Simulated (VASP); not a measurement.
# LaS (Fm-3m) in VASP: further runs

The runs below take LaS through single point, with PBE.

All numbers are computed with VASP 6.6.1; they aren't measurements. Logs are shortened: lines on timing, memory, paths and dates and some standing lists are left out, and cuts for length are marked.

### Step 1. The crystal as given

Symmetry: Fm-3m, No. 225, cubic system. The conventional cell has a = 5.764 Å, b = 5.764 Å, c = 5.764 Å, α = 90.00°, β = 90.00°, γ = 90.00°. Around La (site symmetry m-3m) lie 6 S at 2.88 Å. Around S (site symmetry m-3m) lie 6 La at 2.88 Å.

### Step 2. Single point, PBE

The input, INCAR:

```
SYSTEM = LaS
PREC = Accurate
ENCUT = 520
EDIFF = 1E-6
ISMEAR = -1
SIGMA = 0.1
LREAL = .False.
LASPH = .True.
NELM = 100
ALGO = Normal
ISIF = 2
LWAVE = .False.
LCHARG = .False.
GGA = PE
NBANDS = 16
```

The input, KPOINTS:

```
Automatic mesh
0
Gamma
  10 10 10
  0 0 0
```

The input, POSCAR:

```
LaS
1.0
    0.0000000000      2.8817690000      2.8817690000
    2.8817690000      0.0000000000      2.8817690000
    2.8817690000      2.8817690000      0.0000000000
La S
1 1
Direct
    0.0000000000      0.0000000000      0.0000000000
    0.5000000000      0.5000000000      0.5000000000
```

Potentials or basis: VASP PAW PBE potentials, release 64 (La, S).

Command:

```
> cat potpaw_PBE.64/La/POTCAR potpaw_PBE.64/S/POTCAR > POTCAR
> mpirun -np 1 vasp_std > vasp.out
```

OUTCAR:

```text
SYSTEM = LaS
   PREC = Accurate
   ENCUT = 520
   EDIFF = 1E-6
   ISMEAR = -1
   LREAL = .False.
   LASPH = .True.
   NELM = 100
   ISIF = 2
   GGA = PE

 ion  position               nearest neighbor table
   1  0.000  0.000  0.000-   2 2.88   2 2.88   2 2.88   2 2.88   2 2.88   2 2.88
   2  0.500  0.500  0.500-   1 2.88   1 2.88   1 2.88   1 2.88   1 2.88   1 2.88

  LATTYP: Found a face centered cubic cell.
 ALAT       =     5.7635380000

  Lattice vectors:

 A1 = (   0.0000000000,   2.8817690000,   2.8817690000)
 A2 = (   2.8817690000,   0.0000000000,   2.8817690000)
 A3 = (   2.8817690000,   2.8817690000,   0.0000000000)

Analysis of symmetry for initial positions (statically):
=====================================================================
 Subroutine PRICEL returns:
 Original cell was already a primitive cell.

 Routine SETGRP: Setting up the symmetry group for a
 face centered cubic supercell.

 Subroutine GETGRP returns: Found 48 space group operations
 (whereof 48 operations were pure point group operations)
 out of a pool of 48 trial point group operations.

The static configuration has the point symmetry O_h .

Analysis of symmetry for dynamics (positions and initial velocities):
=====================================================================
 Subroutine PRICEL returns:
 Original cell was already a primitive cell.

 Routine SETGRP: Setting up the symmetry group for a
 face centered cubic supercell.

 Subroutine GETGRP returns: Found 48 space group operations
 (whereof 48 operations were pure point group operations)
 out of a pool of 48 trial point group operations.

The dynamic configuration has the point symmetry O_h .

 Subroutine INISYM returns: Found 48 space group operations
 (whereof 48 operations are pure point group operations),
 and found     1 'primitive' translations

----------------------------------------------------------------------------------------

                                     Primitive cell

  volume of cell :      47.8638

  direct lattice vectors                    reciprocal lattice vectors
     0.000000000  2.881769000  2.881769000    -0.173504538  0.173504538  0.173504538
     2.881769000  0.000000000  2.881769000     0.173504538 -0.173504538  0.173504538
     2.881769000  2.881769000  0.000000000     0.173504538  0.173504538 -0.173504538

  length of vectors
     4.075436803  4.075436803  4.075436803     0.300518676  0.300518676  0.300518676

  position of ions in fractional coordinates (direct lattice)
     0.000000000  0.000000000  0.000000000
     0.500000000  0.500000000  0.500000000

  ion indices of the primitive-cell ions
   primitive index   ion index
                 1           1
                 2           2

----------------------------------------------------------------------------------------

 KPOINTS: Automatic mesh

Automatic generation of k-mesh.
 Grid dimensions read from file:
 generate k-points for:   10   10   10

 Generating k-lattice:

  Cartesian coordinates                     Fractional coordinates (reciprocal lattice)
    -0.017350454  0.017350454  0.017350454     0.100000000  0.000000000  0.000000000
     0.017350454 -0.017350454  0.017350454     0.000000000  0.100000000  0.000000000
     0.017350454  0.017350454 -0.017350454     0.000000000  0.000000000  0.100000000

  Length of vectors
     0.030051868  0.030051868  0.030051868

  Shift w.r.t. Gamma in fractional coordinates (k-lattice)
     0.000000000  0.000000000  0.000000000

 Subroutine IBZKPT returns following result:
 ===========================================

 Found     47 irreducible k-points:

 Following reciprocal coordinates:
            Coordinates               Weight
  0.000000  0.000000  0.000000      1.000000
  0.100000  0.000000  0.000000      8.000000
  0.200000  0.000000  0.000000      8.000000
  0.300000  0.000000  0.000000      8.000000
  0.400000  0.000000  0.000000      8.000000
  0.500000  0.000000  0.000000      4.000000
[... 16 lines left out ...]
  0.300000  0.300000  0.000000      6.000000
  0.400000  0.300000  0.000000     24.000000
 [... further k-points ...]
   k-points           NKPTS =     47   k-points in BZ     NKDIM =     47   number of bands    NBANDS=     16
   number of dos      NEDOS =    301   number of ions     NIONS =      2
   total plane-waves  NPLWV =  27000
   dimension x,y,z NGX =    30 NGY =   30 NGZ =   30
   dimension x,y,z NGXF=    60 NGYF=   60 NGZF=   60
   ions per type =               1   1
   NGX,Y,Z   is equivalent  to a cutoff of  12.24, 12.24, 12.24 a.u.
   NGXF,Y,Z  is equivalent  to a cutoff of  24.48, 24.48, 24.48 a.u.
 SYSTEM =  LaS
   PREC   = accura    normal or accurate (medium, high low for compatibility)
   ISTART =      0    job   : 0-new  1-cont  2-samecut
   ICHARG =      2    charge: 1-file 2-atom 10-const
   ISPIN  =      1    spin polarized calculation?
   LNONCOLLINEAR =      F non collinear calculations
   LSORBIT =      F    spin-orbit coupling
   LASPH  =      T    aspherical Exc in radial PAW
   ENCUT  =  520.0 eV  38.22 Ry    6.18 a.u.   7.58  7.58  7.58*2*pi/ulx,y,z
   NELM   =    100;   NELMIN=  2; NELMDL= -5     # of ELM steps
   EDIFF  = 0.1E-05   stopping-criterion for ELM
   LREAL  =      F    real-space projection
   EDIFFG = 0.1E-04   stopping-criterion for IOM
   NSW    =      0    number of steps for IOM
   IBRION =     -1    ionic relax: 0-MD 1-quasi-New 2-CG
   NFREE  =      0    steps in history (QN), initial steepest desc. (CG)
   ISIF   =      2    stress and relaxation
   ISYM   =      2    0-nonsym 1-usesym 2-fastsym
   POTIM  = 0.5000    time-step for ionic-motion
   TEBEG  =    0.0;   TEEND  =   0.0 temperature during run
   PSTRESS=    0.0 pullay stress
   NELECT =      17.0000    total number of electrons
   NUPDOWN=      -1.0000    fix difference up-down
   EMIN   =  10.00;   EMAX   =-10.00  energy-range for DOS
   EFERMI =   0.00;   METHOD = LEGACY
   ISMEAR =    -1;   SIGMA  =   0.10  broadening in eV -4-tet -1-fermi 0-gaus
   EFERMI_NEDOS =   21; number of points for ismear=-14 and -15
   IALGO  =     38    algorithm
   IMIX   =      4    mixing-type and parameters
     AMIX     =   0.40;   BMIX     =  1.00
     AMIX_MAG =   1.60;   BMIX_MAG =  1.00
  volume/ion in A,a.u.               =      23.93       161.50
  Fermi-wavevector in a.u.,A,eV,Ry     =   1.159370  2.190891 18.288112  1.344138
  Thomas-Fermi vector in A             =   2.295963
   LORBIT       =      0    0 simple, 1 ext, 2 COOP (PROOUT), +10 PAW based schemes
   GGA     = PE    functional components
   LHFCALC =     F    Hartree Fock is set to
   AEXX    =    0.0000 exact exchange contribution
   IVDW    =     0    specifies the selected vdW correction
   LEPSILON=     F    determine dielectric tensor
   LRPA    =     F    only Hartree local field effects (RPA)
 non-spin polarized calculation
  energy-cutoff  :      520.00
  volume of cell :       47.86
 maximum number of plane-waves:      1308
   NGX = 15   NGY = 15   NGZ = 15

 number of electron      17.0000001 magnetization

 Free energy of the ion-electron system (eV)
  ---------------------------------------------------
  ext. energy  EPLUGINS =         0.00000000
  ---------------------------------------------------
  free energy    TOTEN  =       -13.31633076 eV

  energy without entropy =      -13.28009412  energy(sigma->0) =      -13.29821244

 E-fermi :   9.3977     XC(G=0): -10.2917

 val. band max:        9.3691804252   @ k =  -0.4000   0.3000   0.0000
 cond. band min:       9.4135251619   @ k =  -0.1000   0.1000   0.0000
 fundamental gap:      0.0443447367
 Fermi energy:         9.3976743073

 k-point     1 :       0.0000    0.0000    0.0000
  band No.  band energies     occupation
      1     -23.5358      2.00000
      2      -7.0336      2.00000
      3      -7.0336      2.00000
      4      -7.0336      2.00000
      5      -4.6088      2.00000
      6       6.1066      2.00000
[... 8 lines left out ...]
     15      11.2511      0.00000
     16      11.6762      0.00000

 k-point     2 :       0.1000    0.0000    0.0000
  band No.  band energies     occupation
      1     -23.5267      2.00000
      2      -7.2440      2.00000
      3      -7.0399      2.00000
      4      -7.0399      2.00000
      5      -4.3746      2.00000
      6       5.7563      2.00000
[... 8 lines left out ...]
     15      11.6502      0.00000
     16      11.6784      0.00000

 k-point     3 :       0.2000    0.0000    0.0000
  band No.  band energies     occupation
      1     -23.5028      2.00000
      2      -7.6799      2.00000
      3      -7.0563      2.00000
      4      -7.0563      2.00000
      5      -3.8729      2.00000
      6       5.0033      2.00000
[... 8 lines left out ...]
     15      11.6823      0.00000
     16      11.8144      0.00000

 k-point     4 :       0.3000    0.0000    0.0000
  band No.  band energies     occupation
      1     -23.4728      2.00000
      2      -8.1009      2.00000
      3      -7.0763      2.00000
      4      -7.0763      2.00000
      5      -3.3612      2.00000
      6       4.2461      2.00000
[... 8 lines left out ...]
     15      11.6878      0.00000
     16      12.0559      0.00000

 k-point     5 :       0.4000    0.0000    0.0000
  band No.  band energies     occupation
      1     -23.4484      2.00000
      2      -8.3892      2.00000
      3      -7.0923      2.00000
      4      -7.0923      2.00000
      5      -2.9894      2.00000
      6       3.7067      2.00000
[... 8 lines left out ...]
     15      11.6922      0.00000
     16      12.3552      0.00000

 k-point     6 :       0.5000    0.0000    0.0000
  band No.  band energies     occupation
      1     -23.4390      2.00000
      2      -8.4907      2.00000
      3      -7.0984      2.00000
      4      -7.0984      2.00000
      5      -2.8528      2.00000
      6       3.5112      2.00000
[... 8 lines left out ...]
     15      11.6939      0.00000
     16      12.3818      0.00000

 k-point     7 :       0.1000    0.1000    0.0000
  band No.  band energies     occupation
      1     -23.5237      2.00000
      2      -7.2540      2.00000
      3      -7.0654      2.00000
      4      -7.0654      2.00000
      5      -4.3221      2.00000
      6       5.3611      2.00000
[... 8 lines left out ...]
     15      11.6920      0.00000
     16      11.7121      0.00000

 k-point     8 :       0.2000    0.1000    0.0000
  band No.  band energies     occupation
      1     -23.5048      2.00000
      2      -7.5677      2.00000
      3      -7.0972      2.00000
      4      -7.0768      2.00000
      5      -3.9745      2.00000
      6       4.8009      2.00000
[... 8 lines left out ...]
     15      11.6876      0.00000
     16      11.7745      0.00000

 k-point     9 :       0.3000    0.1000    0.0000
  band No.  band energies     occupation
      1     -23.4770      2.00000
      2      -7.9581      2.00000
      3      -7.1232      2.00000
      4      -7.0944      2.00000
      5      -3.5471      2.00000
      6       4.3146      2.00000
[... 8 lines left out ...]
     15      11.6782      0.00000
     16      11.8951      0.00000
[... 172 lines left out ...]
 k-point    19 :       0.5000    0.2000    0.0000
  band No.  band energies     occupation
      1     -23.4293      2.00000
      2      -8.2262      2.00000
      3      -7.3113      2.00000
      4      -7.1912      2.00000
      5      -3.4009      2.00000
      6       4.2625      2.00000
[... 8 lines left out ...]
     15      11.6404      0.00000
     16      12.0204      0.00000

 k-point    20 :      -0.4000    0.2000    0.0000
  band No.  band energies     occupation
      1     -23.4272      2.00000
      2      -8.2597      2.00000
      3      -7.3685      2.00000
      4      -7.1516      2.00000
      5      -3.2835      2.00000
      6       4.0388      2.00000
[... 8 lines left out ...]
     15      11.6298      0.00000
     16      12.1852      0.00000

 k-point    21 :      -0.3000    0.2000    0.0000
  band No.  band energies     occupation
      1     -23.4401      2.00000
      2      -8.1807      2.00000
      3      -7.3671      2.00000
      4      -7.1009      2.00000
      5      -3.2776      2.00000
      6       3.9590      2.00000
[... 8 lines left out ...]
     15      11.6300      0.00000
     16      12.3580      0.00000

 k-point    22 :      -0.2000    0.2000    0.0000
  band No.  band energies     occupation
      1     -23.4629      2.00000
      2      -8.0281      2.00000
      3      -7.2859      2.00000
      4      -7.0586      2.00000
      5      -3.4108      2.00000
      6       4.1274      2.00000
[... 8 lines left out ...]
     15      11.6439      0.00000
     16      12.0387      0.00000

 k-point    23 :       0.3000    0.3000    0.0000
  band No.  band energies     occupation
      1     -23.4535      2.00000
      2      -7.8292      2.00000
      3      -7.2482      2.00000
      4      -7.2482      2.00000
      5      -3.9527      2.00000
      6       4.5291      2.00000
[... 8 lines left out ...]
     15      11.8279      0.00000
     16      11.9125      0.00000

 k-point    24 :       0.4000    0.3000    0.0000
  band No.  band energies     occupation
      1     -23.4348      2.00000
      2      -7.9116      2.00000
      3      -7.3173      2.00000
      4      -7.2794      2.00000
      5      -4.0116      2.00000
      6       4.8325      2.00000
[... 8 lines left out ...]
     15      11.7168      0.00000
     16      11.9358      0.00000

 [... further k-points ...]

------------------------ aborting loop because EDIFF is reached ----------------------------------------

  FORCE on cell =-STRESS in cart. coord.  units (eV):
  Direction    XX          YY          ZZ          XY          YZ          ZX
  --------------------------------------------------------------------------------------
  -------------------------------------------------------------------------------------
  Total        1.6485148      1.6485148      1.6485148     -0.0000000      0.0000000      0.0000000
  in kB       55.1818100     55.1818100     55.1818100     -0.0000000      0.0000000      0.0000000
  external PRESSURE =      55.1818100 kB  Pullay stress =       0.0000000 kB

 VOLUME and BASIS-vectors are now :
 -----------------------------------------------------------------------------
  energy-cutoff  :      520.00
  volume of cell :       47.86
      direct lattice vectors                 reciprocal lattice vectors
     0.000000000  2.881769000  2.881769000    -0.173504538  0.173504538  0.173504538
     2.881769000  0.000000000  2.881769000     0.173504538 -0.173504538  0.173504538
     2.881769000  2.881769000  0.000000000     0.173504538  0.173504538 -0.173504538

 POSITION                                       TOTAL-FORCE (eV/Angst)
 -----------------------------------------------------------------------------------
      0.00000      0.00000      0.00000         0.000000      0.000000      0.000000
      2.88177      2.88177      2.88177         0.000000     -0.000000     -0.000000
 -----------------------------------------------------------------------------------
    total drift:                               -0.000000      0.000000      0.000000

  FREE ENERGIE OF THE ION-ELECTRON SYSTEM (eV)
  ---------------------------------------------------
  free  energy   TOTEN  =       -13.3163307595 eV

  energy  without entropy=      -13.2800941226  energy(sigma->0) =      -13.29821244
```

Run time: 58 s. Hardware: 1 thread of Intel Xeon Platinum 8375C at 2.90GHz (Ice Lake), shared host; peak memory 0.2 GiB.

What came out:

```yaml
Free_energy: -13.3163 eV
Pressure: 5.5 GPa
Band_gap_on_the_k_mesh: none (metal or under the smearing width)
```

Levels at points of the mesh, in eV from the Fermi level:
```tsv
k point	band 6	band 7	band 8	band 9	band 10	band 11
(0.00, 0.00, 0.00)	-3.29	-3.29	-3.29	0.18	0.18	0.18
(0.50, 0.00, 0.00)	-5.89	-4.88	-4.88	1.24	1.67	1.67
(0.50, 0.50, 0.00)	-3.59	-3.29	-3.29	-1.99	1.88	1.89
```

### Step 3. Single point, PBE

The input, INCAR:

```
SYSTEM = La8S7
PREC = Accurate ; ENCUT = 520
EDIFF = 1E-6 ; ISMEAR = -1
SIGMA = 0.1 ; LREAL = .False.
LASPH = .True. ; NELM = 100
ALGO = Normal ; ISIF = 2
LWAVE = .False. ; LCHARG = .True.
GGA = PE ; LELF = .True.
LVHAR = .True. ; NBANDS = 78
```

The input, KPOINTS:

```
Automatic mesh
0
Gamma
  2 2 2
  0 0 0
```

The input, POSCAR:

```
La8S7
1.0
    0.0000000000      5.7635380000      5.7635380000
    5.7635380000      0.0000000000      5.7635380000
    5.7635380000      5.7635380000      0.0000000000
La S
8 7
Direct
    0.0014830300      0.0005674466     -0.0006351134
    0.0005259790     -0.0004208353      0.5003236727
    0.0014825963      0.4986110962     -0.0006397112
    0.0014740078      0.4986123975      0.5013136896
    0.4995371766      0.0005514842     -0.0006262646
    0.4995372634      0.0005578171      0.5013028456
    0.5005281478      0.4995757814      0.0003253210
    0.4995409070      0.4986253235      0.5013068362
    0.2505076743      0.2495960814      0.2503303526
    0.2505233764      0.2495880135      0.7503278368
    0.2505134867      0.7495717040      0.2503318274
    0.2505029029      0.7495887075      0.7503483104
    0.7505086286      0.2495887075      0.2503424112
    0.7505162628      0.2495703160      0.7503330420
    0.7505068935      0.7495958212      0.7503330420
```

Potentials or basis: VASP PAW PBE potentials, release 64 (La, S).

Command:

```
> cat potpaw_PBE.64/La/POTCAR potpaw_PBE.64/S/POTCAR > POTCAR
> mpirun -np 1 vasp_std > vasp.out
```

Run time: 8.8 min. Hardware: 1 thread of Intel Xeon 6975P-C (Granite Rapids), shared host; peak memory 0.65 GiB.

Results (log left out):

```yaml
Free_energy: -97.6615 eV
Pressure: 4.4 GPa
Largest_force: 0.009 eV/Å
Band_gap_on_the_k_mesh: none (metal or under the smearing width)
```

Forces in eV/Å, atoms in the order of the input:
```
La   0.000  0.000  0.008
La   0.000  0.001  0.000
La  -0.008  0.000  0.000
La   0.000  0.007  0.000
La   0.000 -0.009  0.000
La   0.008  0.000  0.000
La   0.000  0.001  0.000
La   0.000  0.000 -0.008
S    0.000  0.000  0.000
S    0.000  0.000  0.000
S    0.000  0.000  0.000
S    0.000  0.000  0.000
S    0.000  0.000  0.000
S    0.000  0.000  0.000
S    0.000  0.000  0.000
```

Levels at points of the mesh, in eV from the Fermi level:
| k point | band 63 | band 64 | band 65 | band 66 | band 67 | band 68 |
| --- | --- | --- | --- | --- | --- | --- |
| (0.00, 0.00, 0.00) | -1.80 | -0.72 | 0.37 | 0.37 | 0.37 | 1.28 |
| (0.50, 0.00, 0.00) | -0.43 | -0.42 | -0.12 | -0.12 | 0.00 | 0.28 |
| (0.00, 0.50, 0.00) | -0.43 | -0.42 | -0.12 | -0.12 | 0.00 | 0.28 |
| (0.00, 0.00, 0.50) | -0.43 | -0.42 | -0.12 | -0.12 | 0.00 | 0.28 |
| (0.50, 0.50, 0.50) | -0.43 | -0.42 | -0.12 | -0.12 | 0.00 | 0.28 |
| (0.50, 0.50, 0.00) | -0.73 | -0.03 | 0.17 | 0.17 | 0.59 | 0.59 |
| (0.00, 0.50, 0.50) | -0.73 | -0.03 | 0.17 | 0.17 | 0.59 | 0.59 |
| (0.50, 0.00, 0.50) | -0.73 | -0.03 | 0.17 | 0.17 | 0.59 | 0.59 |

Caveat: the k mesh is coarse (spacing up to 0.47 Å⁻¹), so the values aren't converged.
